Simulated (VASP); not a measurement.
# W3Au (Cmmm) in VASP: single point with PBEsol

Aim: the single point of W3Au with PBEsol.

Program: VASP 6.6.1. These are calculated values, not measurements. Logs are shortened: lines on timing, memory, paths and dates and some standing lists are left out, and cuts for length are marked.

## Step 1: The cell of the first run

It takes space group Cmmm (No. 65, orthorhombic). Conventional cell: a = 3.363 Å, b = 4.262 Å, c = 9.077 Å, α = 90.00°, β = 90.00°, γ = 90.00°. Au (site symmetry mmm) has 8 W at 2.71 to 3.01 Å and 6 Au at 2.71 to 3.36 Å within 3.6 Å. Within 3.6 Å of W (site symmetry mm2) lie 4 Au at 2.71 to 3.01 Å and 10 W at 2.71 to 3.36 Å. W (site symmetry mmm) has 14 W at 2.71 to 3.36 Å within 3.6 Å.

## Step 2: Single point, PBEsol (Re replaced by Au, lengths x 0.986, strained)

Input file INCAR:

```
SYSTEM = W3Au
PREC = Accurate ; ENCUT = 520
EDIFF = 1E-6 ; ISMEAR = 0
SIGMA = 0.1 ; LREAL = .False.
LASPH = .True. ; NELM = 60
ALGO = Normal ; ISIF = 2
LWAVE = .False. ; LCHARG = .True.
GGA = PS ; LELF = .True.
LVHAR = .True. ; NBANDS = 34
```

Input file KPOINTS:

```
Automatic mesh
0
Gamma
  6 6 2
  0 0 0
```

Input file POSCAR:

```
W3Au
1.0
    1.6813390932     -2.1311884210      0.0000000000
    1.6813390932      2.1311884210      0.0000000000
    0.0000000000      0.0000000000      9.0766105723
Au W
1 3
Direct
    0.0000000000      0.0000000000      0.0000000000
    0.5000000000      0.5000000000      0.7664690366
    0.0000000000      0.0000000000      0.5000000000
    0.5000000000      0.5000000000      0.2335309634
```

Potentials or basis: VASP PAW PBE potentials, release 64 (Au, W_sv).

On the command line:

```console
$ cat potpaw_PBE.64/Au/POTCAR potpaw_PBE.64/W_sv/POTCAR > POTCAR
$ mpirun -np 1 vasp_std > vasp.out
```

OUTCAR:

```text
SYSTEM = W3Au
   PREC = Accurate
   ENCUT = 520
   EDIFF = 1E-6
   ISMEAR = 0
   LREAL = .False.
   LASPH = .True.
   NELM = 60
   ISIF = 2
   GGA = PS

 ion  position               nearest neighbor table
   1  0.000  0.000  0.000-   2 2.71   4 2.71   2 2.71   4 2.71   2 3.01   4 3.01   2 3.01   4 3.01

   2  0.500  0.500  0.766-   1 2.71   1 2.71   3 2.95   3 2.95   1 3.01   1 3.01   3 3.22   3 3.22

   3  0.000  0.000  0.500-   2 2.95   4 2.95   2 2.95   4 2.95   2 3.22   4 3.22   2 3.22   4 3.22

   4  0.500  0.500  0.234-   1 2.71   1 2.71   3 2.95   3 2.95   1 3.01   1 3.01   3 3.22   3 3.22

  LATTYP: Found a base centered orthorhombic cell.
 ALAT       =     3.3626781864
 B/A-ratio  =     1.2675541951
 C/A-ratio  =     2.6992207012

  Lattice vectors:

 A1 = (   1.6813390932,  -2.1311884210,   0.0000000000)
 A2 = (   1.6813390932,   2.1311884210,   0.0000000000)
 A3 = (   0.0000000000,   0.0000000000,   9.0766105723)

Analysis of symmetry for initial positions (statically):
=====================================================================
 Subroutine PRICEL returns:
 Original cell was already a primitive cell.

 Routine SETGRP: Setting up the symmetry group for a
 base centered orthorhombic supercell.

 Subroutine GETGRP returns: Found  8 space group operations
 (whereof  8 operations were pure point group operations)
 out of a pool of  8 trial point group operations.

The static configuration has the point symmetry D_2h.

Analysis of symmetry for dynamics (positions and initial velocities):
=====================================================================
 Subroutine PRICEL returns:
 Original cell was already a primitive cell.

 Routine SETGRP: Setting up the symmetry group for a
 base centered orthorhombic supercell.

 Subroutine GETGRP returns: Found  8 space group operations
 (whereof  8 operations were pure point group operations)
 out of a pool of  8 trial point group operations.

The dynamic configuration has the point symmetry D_2h.

 Subroutine INISYM returns: Found  8 space group operations
 (whereof  8 operations are pure point group operations),
 and found     1 'primitive' translations

----------------------------------------------------------------------------------------

                                     Primitive cell

  volume of cell :      65.0475

  direct lattice vectors                    reciprocal lattice vectors
     1.681339093 -2.131188421  0.000000000     0.297382011 -0.234610884  0.000000000
[... 91 lines left out ...]
   LREAL  =      F    real-space projection
   EDIFFG = 0.1E-04   stopping-criterion for IOM
   NSW    =      0    number of steps for IOM
   IBRION =     -1    ionic relax: 0-MD 1-quasi-New 2-CG
   NFREE  =      0    steps in history (QN), initial steepest desc. (CG)
   ISIF   =      2    stress and relaxation
   ISYM   =      2    0-nonsym 1-usesym 2-fastsym
   POTIM  = 0.5000    time-step for ionic-motion
   TEBEG  =    0.0;   TEEND  =   0.0 temperature during run
   PSTRESS=    0.0 pullay stress
   NELECT =      53.0000    total number of electrons
   NUPDOWN=      -1.0000    fix difference up-down
   EMIN   =  10.00;   EMAX   =-10.00  energy-range for DOS
   EFERMI =   0.00;   METHOD = LEGACY
   ISMEAR =     0;   SIGMA  =   0.10  broadening in eV -4-tet -1-fermi 0-gaus
   EFERMI_NEDOS =   21; number of points for ismear=-14 and -15
   IALGO  =     38    algorithm
   IMIX   =      4    mixing-type and parameters
     AMIX     =   0.40;   BMIX     =  1.00
     AMIX_MAG =   1.60;   BMIX_MAG =  1.00
  volume/ion in A,a.u.               =      16.26       109.74
  Fermi-wavevector in a.u.,A,eV,Ry     =   1.529055  2.889495 31.810555  2.338010
  Thomas-Fermi vector in A             =   2.636729
   LORBIT       =      0    0 simple, 1 ext, 2 COOP (PROOUT), +10 PAW based schemes
   GGA     = PS    functional components
   LHFCALC =     F    Hartree Fock is set to
   AEXX    =    0.0000 exact exchange contribution
   IVDW    =     0    specifies the selected vdW correction
   LEPSILON=     F    determine dielectric tensor
   LRPA    =     F    only Hartree local field effects (RPA)
 non-spin polarized calculation
 Gauss-broadening in eV      SIGMA  =   0.10
  energy-cutoff  :      520.00
  volume of cell :       65.05
 maximum number of plane-waves:      1772
   NGX = 11   NGY = 11   NGZ = 33

 number of electron      52.9999999 magnetization

 Free energy of the ion-electron system (eV)
  ---------------------------------------------------
  ext. energy  EPLUGINS =         0.00000000
  ---------------------------------------------------
  free energy    TOTEN  =       -43.94046137 eV

  energy without entropy =      -43.92928501  energy(sigma->0) =      -43.93487319

 E-fermi :  11.0430     XC(G=0): -13.5107

 val. band max:       11.0238493677   @ k =   0.5000   0.0000   0.0000
 cond. band min:      11.0524539762   @ k =  -0.3333   0.3333   0.0000
 fundamental gap:      0.0286046084
 Fermi energy:        11.0429896764

 k-point     1 :       0.0000    0.0000    0.0000
  band No.  band energies     occupation
      1     -63.3435      2.00000
      2     -63.3098      2.00000
      3     -63.2974      2.00000
      4     -27.8247      2.00000
      5     -27.6226      2.00000
      6     -27.2994      2.00000
[... 877 lines left out ...]
     33      15.9352      0.00000
     34      17.0214      0.00000

 [... further k-points ...]

------------------------ aborting loop because EDIFF is reached ----------------------------------------

  FORCE on cell =-STRESS in cart. coord.  units (eV):
  Direction    XX          YY          ZZ          XY          YZ          ZX
  --------------------------------------------------------------------------------------
  -------------------------------------------------------------------------------------
  Total       -1.3608840     -1.4776996     -2.6446623      0.0000000      0.0000000      0.0000000
  in kB      -33.5197537    -36.3970257    -65.1403299      0.0000000      0.0000000      0.0000000
  external PRESSURE =     -45.0190364 kB  Pullay stress =       0.0000000 kB

 VOLUME and BASIS-vectors are now :
 -----------------------------------------------------------------------------
  energy-cutoff  :      520.00
  volume of cell :       65.05
      direct lattice vectors                 reciprocal lattice vectors
     1.681339093 -2.131188421  0.000000000     0.297382011 -0.234610884  0.000000000
     1.681339093  2.131188421  0.000000000     0.297382011  0.234610884  0.000000000
     0.000000000  0.000000000  9.076610572     0.000000000  0.000000000  0.110173285

 POSITION                                       TOTAL-FORCE (eV/Angst)
 -----------------------------------------------------------------------------------
      0.00000      0.00000      0.00000        -0.000000      0.000000      0.000000
      1.68134      0.00000      6.95694         0.000000      0.000000     -2.705785
      0.00000      0.00000      4.53831         0.000000      0.000000      0.000000
      1.68134      0.00000      2.11967        -0.000000      0.000000      2.705785
 -----------------------------------------------------------------------------------
    total drift:                                0.000000      0.000000      0.000000

  FREE ENERGIE OF THE ION-ELECTRON SYSTEM (eV)
  ---------------------------------------------------
  free  energy   TOTEN  =       -43.9404613693 eV

  energy  without entropy=      -43.9292850149  energy(sigma->0) =      -43.93487319
```

It took 49 s on 1 thread of Intel Xeon Platinum 8488C (Sapphire Rapids), shared host; peak memory 0.19 GiB.

What came out:

| Quantity | Value |
| --- | --- |
| Free energy | -43.9405 eV |
| Pressure | -4.5 GPa |
| Largest force | 2.706 eV/Å |
| Band gap on the k mesh | zero (an odd number of electrons rules out a gap without spin polarisation) |

Forces in eV/Å, atoms in the order of the input:
```
Au   0.000  0.000  0.000
W    0.000  0.000 -2.706
W    0.000  0.000  0.000
W    0.000  0.000  2.706
```

Stress tensor (GPa, compression positive):
```
-3.35  0.00  0.00
 0.00 -3.64  0.00
 0.00  0.00 -6.51
```

Levels at points of the mesh, in eV from the Fermi level:
```
           k point  band 23  band 24  band 25  band 26  band 27  band 28  band 29  band 30  band 31  band 32
(0.00, 0.00, 0.00)    -3.34    -2.58    -2.16    -1.40    -0.23     0.52     1.28     1.85     2.16     2.72
(0.50, 0.00, 0.00)    -2.79    -2.76    -0.38    -0.36    -0.02     1.64     1.65     1.85     2.04     2.32
(0.50, 0.50, 0.00)    -2.23    -1.71     0.18     0.70     1.19     1.20     2.30     2.67     5.62     5.86
(0.00, 0.00, 0.50)    -3.11    -2.71    -1.71    -1.44    -1.35     0.03     1.72     2.44     2.46     2.62
(0.50, 0.00, 0.50)    -2.47    -2.13    -1.43    -1.30     0.18     1.52     1.53     2.05     2.36     2.60
(0.50, 0.50, 0.50)    -1.97    -1.82     0.25     0.68     0.69     0.97     1.97     4.00     4.10     5.16
```

Caveat: the k points lie up to 0.40 Å⁻¹ apart, too coarse for converged energies and pressures of a metal; the cell differs from its parent crystal (Re replaced by Au, lengths x 0.986, strained); the PAW data sets were made with another functional, which shifts forces and pressure a little; spin-orbit coupling is left out, which moves the levels of the heavy elements.

The gap in the log of VASP goes by the Fermi energy; the results here count the filled bands.